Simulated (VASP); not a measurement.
# Gap, carriers and strain in CdCl2, part 10 of 11

Aim: the gap of CdCl2, the masses at its band edges and their response to strain. The start is a cell from a database of measured crystal structures.

VASP 6.6.1, plane waves and PAW; the level of theory is named at each step.

So far, least gap on mesh and path (eV): step 3 (bands on a dense mesh) 3.39; step 14 (k-mesh 8×8×8, points per path segment 16, strain along x -0.5 %) 3.40; step 16 (k-mesh 8×8×8, points per path segment 16, strain along x 0.5 %) 3.38; step 18 (k-mesh 8×8×8, points per path segment 16, strain along y -0.5 %) 3.40; step 20 (k-mesh 8×8×8, points per path segment 16, strain along y 0.5 %) 3.37.

The database entry behind the starting cell has ideal inner coordinates that were not refined, so it need not match the best structure at ambient conditions.

## (21) Strained cell, atoms relaxed

Level of this step: PBEsol; plane waves and PAW (Cd, Cl) (VASP).

The input, INCAR:

```
SYSTEM = CdCl2
PREC = Accurate
ENCUT = 400
EDIFF = 1E-06
NELM = 100
ISMEAR = 0
SIGMA = 0.02
LREAL = .FALSE.
ALGO = Normal
GGA = PS
NBANDS = 19
LORBIT = 11
LWAVE = .FALSE.
LCHARG = .FALSE.
KPAR = 4
IBRION = 2
NSW = 30
ISIF = 2
EDIFFG = -0.003
```

The input, POSCAR:

```
CdCl2
1.0
    1.9250000420      1.1113992930      5.7909000000
   -1.9250000420      1.1113992930      5.7909000000
    0.0000000000     -2.2227985850      5.7909000000
Cd Cl
1 2
Direct
    0.0000000000      0.0000000000      0.0000000000
    0.2525217022      0.2525217022      0.2525217022
    0.7474782978      0.7474782978      0.7474782978
```

The input, KPOINTS:

```
Automatic mesh
0
Gamma
8 8 8
0 0 0
```

Potentials, in the order of the species: Cd and Cl (PBE family, release 64).

Run with:

```console
mpirun -np 4 vasp_std
```

What it wrote:

```text
[... set-up lines as in an earlier step ...]
 entering main loop
       N       E                     dE             d eps       ncg     rms          rms(c)
DAV:   1     0.157033436175E+03    0.15703E+03   -0.11281E+04  2534   0.101E+03
DAV:   2     0.493088940402E-01   -0.15698E+03   -0.15188E+03  3116   0.265E+02
DAV:   3    -0.887633784634E+01   -0.89256E+01   -0.89021E+01  2850   0.657E+01
DAV:   4    -0.896947017958E+01   -0.93132E-01   -0.93097E-01  3273   0.711E+00
[...]
DAV:  11    -0.841398446898E+01    0.24757E-05   -0.10425E-04  2781   0.117E-01    0.220E-02
DAV:  12    -0.841399597408E+01   -0.11505E-04   -0.21408E-05  2642   0.397E-02    0.594E-03
DAV:  13    -0.841399623958E+01   -0.26550E-06   -0.24383E-06  3041   0.195E-02
   1 F= -.84139962E+01 E0= -.84139962E+01  d E =-.841400E+01
[...]
N       E                     dE             d eps       ncg     rms          rms(c)
DAV:   1    -0.841407642009E+01   -0.80446E-04   -0.12568E-02  2488   0.527E-01    0.619E-02
DAV:   2    -0.841411781665E+01   -0.41397E-04   -0.45921E-04  2753   0.129E-01    0.212E-02
DAV:   3    -0.841411656053E+01    0.12561E-05   -0.40199E-06  3100   0.146E-02    0.140E-02
DAV:   4    -0.841411601021E+01    0.55032E-06   -0.54498E-06  2313   0.128E-02
   2 F= -.84141160E+01 E0= -.84141160E+01  d E =-.119771E-03
 trial-energy change:   -0.000120  1 .order   -0.000118   -0.000142   -0.000095
 step:   3.0165(harm=  3.0165)  dis= 0.00558  next Energy=    -8.414210 (dE=-0.214E-03)
[...]
N       E                     dE             d eps       ncg     rms          rms(c)
DAV:   1    -0.841405990794E+01    0.56653E-04   -0.51274E-02  2482   0.106E+00    0.123E-01
DAV:   2    -0.841422885464E+01   -0.16895E-03   -0.18811E-03  2747   0.260E-01    0.415E-02
DAV:   3    -0.841422437943E+01    0.44752E-05   -0.16639E-05  3108   0.297E-02    0.277E-02
DAV:   4    -0.841422252799E+01    0.18514E-05   -0.20966E-05  2628   0.249E-02    0.765E-03
DAV:   5    -0.841422250559E+01    0.22402E-07   -0.31928E-06  2551   0.105E-02
   3 F= -.84142225E+01 E0= -.84142225E+01  d E =-.226266E-03
[...]
reached required accuracy - stopping structural energy minimisation
```

Run time: 28 s. Hardware: 4 MPI ranks of AMD EPYC 9R45, shared host; peak memory 1 GiB.

From OUTCAR (step 21):

```text
  Total       -0.1578122     -0.1578122      0.1580474     -0.0000000      0.0000000      0.0000000
  in kB       -3.4013628     -3.4013628      3.4064316     -0.0000000      0.0000000      0.0000000
  external PRESSURE =      -1.1320980 kB  Pullay stress =       0.0000000 kB

 POSITION                                       TOTAL-FORCE (eV/Angst)
 -----------------------------------------------------------------------------------
      0.00000      0.00000      0.00000         0.000000     -0.000000     -0.000000
      0.00000      0.00000      4.38140         0.000000     -0.000000     -0.001993
      0.00000      0.00000     12.99130         0.000000      0.000000      0.001993
 -----------------------------------------------------------------------------------
    total drift:                                0.000000      0.000000      0.000000

  FREE ENERGIE OF THE ION-ELECTRON SYSTEM (eV)
  ---------------------------------------------------
  free  energy   TOTEN  =        -8.4142225056 eV

  energy  without entropy=       -8.4142225056  energy(sigma->0) =       -8.41422251

[... 2 parts as in an earlier step ...]

[... 2 further parts left out ...]
[key lines of the parts left out:]
E-fermi :  -0.1853
```

## (22) Bands of the strained cell

Changes to INCAR since step 21:

```diff
@@ -10,3 +10,3 @@
 GGA = PS
-NBANDS = 19
+NBANDS = 26
 LORBIT = 11
@@ -15,5 +15,2 @@
 KPAR = 4
-IBRION = 2
-NSW = 30
 ISIF = 2
-EDIFFG = -0.003
```

The input, POSCAR:

```
CdCl2
1.0
    1.9250000420      1.1113992930      5.7909000000
   -1.9250000420      1.1113992930      5.7909000000
    0.0000000000     -2.2227985850      5.7909000000
Cd Cl
1 2
Direct
    0.0000000000      0.0000000000      0.0000000000
    0.2522004834      0.2522004834      0.2522004834
    0.7477995166      0.7477995166      0.7477995166
```

KPOINTS is that of step 21.

The input, KPOINTS_OPT:

```
Line mode
16
Line-mode
Reciprocal
  0.00000000   0.00000000   0.00000000 GAMMA
  0.50000000   0.00000000   0.00000000 L

  0.50000000   0.00000000   0.00000000 L
  0.50000000   0.19122262  -0.19122262 B1

  0.80877738   0.50000000   0.19122262 B
  0.50000000   0.50000000   0.50000000 Z

  0.50000000   0.50000000   0.50000000 Z
  0.00000000   0.00000000   0.00000000 GAMMA

  0.00000000   0.00000000   0.00000000 GAMMA
  0.34561131   0.00000000  -0.34561131 X

  0.65438869   0.34561131   0.00000000 Q
  0.50000000   0.50000000   0.00000000 F

  0.50000000   0.50000000   0.00000000 F
  0.65438869   0.65438869   0.19122262 P1

  0.65438869   0.65438869   0.19122262 P1
  0.50000000   0.50000000   0.50000000 Z

  0.50000000   0.00000000   0.00000000 L
  0.80877738   0.34561131   0.34561131 P
```

Run with:

```console
mpirun -np 4 vasp_std
```

What it wrote:

```text
[... set-up lines as in an earlier step ...]
 entering main loop
       N       E                     dE             d eps       ncg     rms          rms(c)
DAV:   1     0.154561787892E+03    0.15456E+03   -0.10832E+04  3500   0.735E+02
DAV:   2    -0.353344638623E+00   -0.15492E+03   -0.14732E+03  4094   0.212E+02
DAV:   3    -0.889903231648E+01   -0.85457E+01   -0.85085E+01  4168   0.521E+01
DAV:   4    -0.897182515493E+01   -0.72793E-01   -0.72772E-01  4194   0.484E+00
[...]
DAV:  11    -0.841421643096E+01   -0.11023E-04   -0.12144E-04  3822   0.980E-02    0.296E-02
DAV:  12    -0.841422148129E+01   -0.50503E-05   -0.16983E-05  3766   0.264E-02    0.961E-03
DAV:  13    -0.841422197711E+01   -0.49582E-06   -0.17575E-06  3832   0.113E-02
   1 F= -.84142220E+01 E0= -.84142220E+01  d E =-.157942E-25
 Start KPOINTS_OPT (optional k-point list driver)
k-point batch [1-65\144]
       N       E                     dE             ncg
DAV:   1     0.150901221220E+04   -0.26695E+05     3508
DAV:   2    -0.852168922584E+04   -0.10031E+05     4042
DAV:   3    -0.907915580813E+04   -0.55747E+03     4128
DAV:   4    -0.908392117066E+04   -0.47654E+01     4120
DAV:   5    -0.908398820176E+04   -0.67031E-01     4222
DAV:   6    -0.908398945411E+04   -0.12523E-02     4084
DAV:   7    -0.908398948076E+04   -0.26650E-04     4312
DAV:   8    -0.908398948128E+04   -0.51466E-06     3026
[...]
k-point batch [131-144\144]
       N       E                     dE             ncg
DAV:   1     0.346927394946E+05   -0.10097E+05      752
DAV:   2     0.325200883847E+05   -0.21727E+04      886
DAV:   3     0.323983953541E+05   -0.12169E+03      912
DAV:   4     0.323973573404E+05   -0.10380E+01      944
DAV:   5     0.323973420891E+05   -0.15251E-01      896
DAV:   6     0.323973418008E+05   -0.28825E-03      944
DAV:   7     0.323973417947E+05   -0.60828E-05      880
DAV:   8     0.323973417946E+05   -0.11575E-06      736
```

It took 46 s on 4 MPI ranks; peak memory 1.2 GiB.

From OUTCAR (step 22):

```text
  Total       -0.1468457     -0.1468457      0.1625291      0.0000000      0.0000000      0.0000000
  in kB       -3.1649990     -3.1649990      3.5030280      0.0000000      0.0000000      0.0000000
  external PRESSURE =      -0.9423233 kB  Pullay stress =       0.0000000 kB

 POSITION                                       TOTAL-FORCE (eV/Angst)
 -----------------------------------------------------------------------------------
      0.00000      0.00000      0.00000         0.000000     -0.000000     -0.000000
      0.00000      0.00000      4.38140         0.000000     -0.000000     -0.002409
      0.00000      0.00000     12.99130         0.000000      0.000000      0.002409
 -----------------------------------------------------------------------------------
    total drift:                               -0.000000      0.000000     -0.000000

  FREE ENERGIE OF THE ION-ELECTRON SYSTEM (eV)
  ---------------------------------------------------
  free  energy   TOTEN  =        -8.4142219771 eV

  energy  without entropy=       -8.4142219771  energy(sigma->0) =       -8.41422198

[... 2 parts as in an earlier step ...]

[... 1 further part left out ...]
[key lines of the parts left out:]
E-fermi :  -0.1608
```

The run ends at a pressure of -0.09 GPa, with forces up to 0.0024 eV/Å.

## (23) Strained cell, atoms relaxed

Changes to INCAR since step 22:

```diff
@@ -10,3 +10,3 @@
 GGA = PS
-NBANDS = 26
+NBANDS = 19
 LORBIT = 11
@@ -15,2 +15,5 @@
 KPAR = 4
+IBRION = 2
+NSW = 30
 ISIF = 2
+EDIFFG = -0.003
```

The input, POSCAR:

```
CdCl2
1.0
    1.9250000420      1.1113992930      5.8491000000
   -1.9250000420      1.1113992930      5.8491000000
    0.0000000000     -2.2227985850      5.8491000000
Cd Cl
1 2
Direct
    0.0000000000      0.0000000000      0.0000000000
    0.2525217022      0.2525217022      0.2525217022
    0.7474782978      0.7474782978      0.7474782978
```

KPOINTS is that of step 22.

Run with:

```console
mpirun -np 4 vasp_std
```

What it wrote:

```text
[... set-up lines as in an earlier step ...]
 entering main loop
       N       E                     dE             d eps       ncg     rms          rms(c)
DAV:   1     0.155998148504E+03    0.15600E+03   -0.11313E+04  2582   0.100E+03
DAV:   2     0.399542360075E+00   -0.15560E+03   -0.15097E+03  2985   0.266E+02
DAV:   3    -0.888675134463E+01   -0.92863E+01   -0.92586E+01  2925   0.667E+01
DAV:   4    -0.897740555420E+01   -0.90654E-01   -0.90621E-01  3150   0.693E+00
[...]
DAV:  11    -0.841665537543E+01    0.30205E-06   -0.95659E-05  2795   0.109E-01    0.217E-02
DAV:  12    -0.841666744978E+01   -0.12074E-04   -0.21318E-05  2633   0.401E-02    0.542E-03
DAV:  13    -0.841666773304E+01   -0.28326E-06   -0.24089E-06  3067   0.192E-02
   1 F= -.84166677E+01 E0= -.84166677E+01  d E =-.841667E+01
[...]
N       E                     dE             d eps       ncg     rms          rms(c)
DAV:   1    -0.841675106941E+01   -0.83620E-04   -0.13089E-02  2482   0.536E-01    0.622E-02
DAV:   2    -0.841679491199E+01   -0.43843E-04   -0.47932E-04  2739   0.132E-01    0.205E-02
DAV:   3    -0.841679380412E+01    0.11079E-05   -0.43251E-06  3124   0.151E-02    0.137E-02
DAV:   4    -0.841679348084E+01    0.32328E-06   -0.57054E-06  2292   0.130E-02
   2 F= -.84167935E+01 E0= -.84167935E+01  d E =-.125748E-03
 trial-energy change:   -0.000126  1 .order   -0.000123   -0.000147   -0.000099
 step:   3.0665(harm=  3.0665)  dis= 0.00578  next Energy=    -8.416894 (dE=-0.226E-03)
[...]
N       E                     dE             d eps       ncg     rms          rms(c)
DAV:   1    -0.841672998146E+01    0.63823E-04   -0.56084E-02  2482   0.111E+00    0.131E-01
DAV:   2    -0.841691633121E+01   -0.18635E-03   -0.20537E-03  2742   0.272E-01    0.434E-02
DAV:   3    -0.841691159749E+01    0.47337E-05   -0.18282E-05  3113   0.311E-02    0.291E-02
DAV:   4    -0.841691011067E+01    0.14868E-05   -0.25018E-05  2615   0.270E-02    0.793E-03
DAV:   5    -0.841691003043E+01    0.80242E-07   -0.37847E-06  2575   0.114E-02
   3 F= -.84169100E+01 E0= -.84169100E+01  d E =-.242297E-03
[...]
reached required accuracy - stopping structural energy minimisation
```

The job ended after 34 s (4 MPI ranks; peak memory 1.1 GiB; 2.2 min of CPU time).

OUTCAR, selected parts (step 23):

```text
  Total       -0.1993631     -0.1993631      0.0718498      0.0000000      0.0000000      0.0000000
  in kB       -4.2541634     -4.2541634      1.5331865      0.0000000      0.0000000      0.0000000
  external PRESSURE =      -2.3250468 kB  Pullay stress =       0.0000000 kB

 POSITION                                       TOTAL-FORCE (eV/Angst)
 -----------------------------------------------------------------------------------
      0.00000      0.00000      0.00000        -0.000000      0.000000      0.000000
      0.00000      0.00000      4.43686         0.000000      0.000000      0.002015
      0.00000      0.00000     13.11044         0.000000     -0.000000     -0.002015
 -----------------------------------------------------------------------------------
    total drift:                               -0.000000      0.000000     -0.000000

  FREE ENERGIE OF THE ION-ELECTRON SYSTEM (eV)
  ---------------------------------------------------
  free  energy   TOTEN  =        -8.4169100304 eV

  energy  without entropy=       -8.4169100304  energy(sigma->0) =       -8.41691003

[... 2 parts as in an earlier step ...]

[... 2 further parts left out ...]
[key lines of the parts left out:]
E-fermi :  -0.2534
```

## (24) Bands of the strained cell

Changes to INCAR since step 23:

```diff
@@ -10,3 +10,3 @@
 GGA = PS
-NBANDS = 19
+NBANDS = 26
 LORBIT = 11
@@ -15,5 +15,2 @@
 KPAR = 4
-IBRION = 2
-NSW = 30
 ISIF = 2
-EDIFFG = -0.003
```

The input, POSCAR:

```
CdCl2
1.0
    1.9250000420      1.1113992930      5.8491000000
   -1.9250000420      1.1113992930      5.8491000000
    0.0000000000     -2.2227985850      5.8491000000
Cd Cl
1 2
Direct
    0.0000000000      0.0000000000      0.0000000000
    0.2528512865      0.2528512865      0.2528512865
    0.7471487135      0.7471487135      0.7471487135
```

KPOINTS is that of step 23.

The input, KPOINTS_OPT:

```
Line mode
16
Line-mode
Reciprocal
  0.00000000   0.00000000   0.00000000 GAMMA
  0.50000000   0.00000000   0.00000000 L

  0.50000000   0.00000000   0.00000000 L
  0.50000000   0.19073638  -0.19073638 B1

  0.80926362   0.50000000   0.19073638 B
  0.50000000   0.50000000   0.50000000 Z

  0.50000000   0.50000000   0.50000000 Z
  0.00000000   0.00000000   0.00000000 GAMMA

  0.00000000   0.00000000   0.00000000 GAMMA
  0.34536819   0.00000000  -0.34536819 X

  0.65463181   0.34536819   0.00000000 Q
  0.50000000   0.50000000   0.00000000 F

  0.50000000   0.50000000   0.00000000 F
  0.65463181   0.65463181   0.19073638 P1

  0.65463181   0.65463181   0.19073638 P1
  0.50000000   0.50000000   0.50000000 Z

  0.50000000   0.00000000   0.00000000 L
  0.80926362   0.34536819   0.34536819 P
```

Run with:

```console
mpirun -np 4 vasp_std
```

What it wrote:

```text
[... set-up lines as in an earlier step ...]
 entering main loop
       N       E                     dE             d eps       ncg     rms          rms(c)
DAV:   1     0.154020997162E+03    0.15402E+03   -0.10863E+04  3492   0.734E+02
DAV:   2    -0.318946236674E+00   -0.15434E+03   -0.14735E+03  4096   0.212E+02
DAV:   3    -0.890362768864E+01   -0.85847E+01   -0.85468E+01  4150   0.518E+01
DAV:   4    -0.897572606571E+01   -0.72098E-01   -0.72078E-01  4204   0.487E+00
[...]
DAV:  11    -0.841690337707E+01   -0.12062E-04   -0.11967E-04  3822   0.969E-02    0.295E-02
DAV:  12    -0.841690891203E+01   -0.55350E-05   -0.17023E-05  3718   0.263E-02    0.928E-03
DAV:  13    -0.841690945833E+01   -0.54630E-06   -0.18075E-06  3926   0.114E-02
   1 F= -.84169095E+01 E0= -.84169095E+01  d E =-.262374E-30
 Start KPOINTS_OPT (optional k-point list driver)
k-point batch [1-65\144]
       N       E                     dE             ncg
DAV:   1     0.139340509648E+04   -0.27367E+05     3532
DAV:   2    -0.863893982625E+04   -0.10032E+05     4076
DAV:   3    -0.920095766720E+04   -0.56202E+03     4116
DAV:   4    -0.920587174367E+04   -0.49141E+01     4128
DAV:   5    -0.920594160090E+04   -0.69857E-01     4214
DAV:   6    -0.920594292663E+04   -0.13257E-02     4234
DAV:   7    -0.920594295522E+04   -0.28593E-04     4108
DAV:   8    -0.920594295579E+04   -0.56244E-06     3242
[...]
k-point batch [131-144\144]
       N       E                     dE             ncg
DAV:   1     0.351818129574E+05   -0.99673E+04      752
DAV:   2     0.330728674833E+05   -0.21089E+04      894
DAV:   3     0.329570897794E+05   -0.11578E+03      938
DAV:   4     0.329560864404E+05   -0.10033E+01      870
DAV:   5     0.329560712182E+05   -0.15222E-01      940
DAV:   6     0.329560709250E+05   -0.29317E-03      892
DAV:   7     0.329560709188E+05   -0.62532E-05      902
DAV:   8     0.329560709186E+05   -0.12056E-06      692
```

Run time: 55 s. Hardware: 4 MPI ranks; peak memory 1.2 GiB.

From OUTCAR (step 24):

```text
  Total       -0.1949083     -0.1949083      0.0816996      0.0000000      0.0000000      0.0000000
  in kB       -4.1591035     -4.1591035      1.7433683      0.0000000      0.0000000      0.0000000
  external PRESSURE =      -2.1916129 kB  Pullay stress =       0.0000000 kB

 POSITION                                       TOTAL-FORCE (eV/Angst)
 -----------------------------------------------------------------------------------
      0.00000      0.00000      0.00000        -0.000000      0.000000     -0.000000
      0.00000      0.00000      4.43686         0.000000      0.000000      0.002435
      0.00000      0.00000     13.11044         0.000000     -0.000000     -0.002435
 -----------------------------------------------------------------------------------
    total drift:                                0.000000      0.000000     -0.000000

  FREE ENERGIE OF THE ION-ELECTRON SYSTEM (eV)
  ---------------------------------------------------
  free  energy   TOTEN  =        -8.4169094583 eV

  energy  without entropy=       -8.4169094583  energy(sigma->0) =       -8.41690946

[... 2 parts as in an earlier step ...]

[... 1 further part left out ...]
[key lines of the parts left out:]
E-fermi :  -0.2418
```

Electronic bands along the path, in eV, zero at the valence-band top; v1 is the highest filled band, c1 the lowest empty one:

```
          point     v4     v3     v2     v1    c1    c2    c3    c4
              Γ  -0.69  -0.21  -0.20  -0.20  3.40  5.98  8.92  8.92
0.47 of the way  -1.19  -1.07  -0.27  -0.26  4.69  7.11  8.06  9.64
              L  -1.56  -1.55  -0.62  -0.31  4.95  7.29  9.34  9.77
0.47 of the way  -1.94  -1.77  -0.46  -0.45  5.24  8.07  9.15  9.25
             B1  -2.13  -1.72  -0.44  -0.33  5.24  8.08  8.47  9.47
      jump to B  -2.13  -1.72  -0.44  -0.33  5.24  8.08  8.47  9.47
0.53 of the way  -1.29  -0.84  -0.66  -0.21  4.97  7.55  8.32  9.09
              Z  -0.80  -0.80  -0.10  -0.10  4.49  6.03  9.20  9.20
0.47 of the way  -0.75  -0.75  -0.14  -0.14  4.00  6.03  9.07  9.07
              Γ  -0.69  -0.21  -0.20  -0.20  3.40  5.98  8.92  8.92
0.53 of the way  -1.93  -1.09  -0.70  -0.02  5.09  7.53  8.19  9.59
              X  -2.28  -1.74  -0.43  -0.35  5.27  8.23  8.41  9.75
      jump to Q  -2.28  -1.74  -0.43  -0.35  5.27  8.23  8.41  9.75
0.47 of the way  -1.99  -1.26  -0.36  -0.13  4.84  7.23  8.62  9.42
              F  -1.72  -1.19  -0.08   0.00  4.44  6.52  8.87  9.48
0.47 of the way  -1.71  -1.20  -0.09  -0.05  4.46  6.59  8.90  9.51
             P1  -1.67  -1.23  -0.21  -0.13  4.56  6.79  9.00  9.61
0.47 of the way  -1.24  -0.86  -0.70  -0.11  4.89  7.20  8.69  9.64
              Z  -0.80  -0.80  -0.10  -0.10  4.49  6.03  9.20  9.20
      jump to L  -1.56  -1.55  -0.62  -0.31  4.95  7.29  9.34  9.77
0.53 of the way  -1.60  -1.43  -0.47  -0.24  4.80  7.14  9.24  9.55
              P  -1.67  -1.23  -0.21  -0.13  4.56  6.79  9.00  9.61
```

Of the projections kept (Cd, Cl), the largest for each band there; the rest of the weight can lie on other orbitals:

```
point       v4       v3       v2       v1       c1       c2       c3       c4
    Γ  Cl 0.97  Cl 0.99  Cl 0.86  Cl 0.86  Cd 0.51  Cd 0.72  Cd 0.94  Cd 0.94
    L  Cl 0.95  Cl 0.93  Cl 0.87  Cl 0.87  Cd 0.61  Cd 0.56  Cd 0.51  Cl 0.53
   B1  Cl 0.85  Cl 0.90  Cl 0.90  Cl 0.89  Cd 0.57  Cd 0.59  Cl 0.60  Cd 0.51
    B  Cl 0.85  Cl 0.90  Cl 0.90  Cl 0.89  Cd 0.57  Cd 0.59  Cl 0.60  Cd 0.51
    Z  Cl 0.97  Cl 0.97  Cl 0.86  Cl 0.86  Cl 0.55  Cd 0.58  Cd 0.92  Cd 0.92
    Γ  Cl 0.97  Cl 0.99  Cl 0.86  Cl 0.86  Cd 0.51  Cd 0.72  Cd 0.94  Cd 0.94
```

Between step 8 and this run (strain along z 0.5 %) the value for the least gap on mesh and path moves from 3.39 eV to 3.40 eV.

## (25) Deformation of the gap

This step: gap under strain, PBEsol; plane waves and PAW (VASP 6.6.1).

The slopes are differences of the gaps above.

No new run; the numbers come from the runs before.

Linear strain along the axis, or along all three; slopes differ where strain splits an edge or moves it to another point. Gap under strain:

```
     strain  gap at -0.5 % (eV)  gap unstrained (eV)  gap at +0.5 % (eV)  slope under compression (eV per unit strain)  slope under tension (eV per unit strain)
hydrostatic               3.401                3.389               3.378                                         -2.42                                     -2.26
    along x                 3.4                3.389               3.375                                          -2.1                                     -2.78
    along y               3.401                3.389               3.374                                          -2.3                                        -3
    along z               3.377                3.389               3.402                                          2.42                                      2.48
```

(Continued in part 11 of 11.)

[Lines on the potential files, build, host, timing and source positions are cut from VASP's logs without a mark.]

[Logs are printed without paths, hosts, clocks, repeated set-up lines and the standing remarks that a program may print on its own settings, such as how far it seeks lower states.]

[Hosts, paths, dates, database ids (printed as entryN), source tags and the programs' standing remarks are cut or masked in the printed files.]

[In band tables of VASP the shares of atoms and orbitals are scaled to a sum of 1 inside the atoms' spheres.]
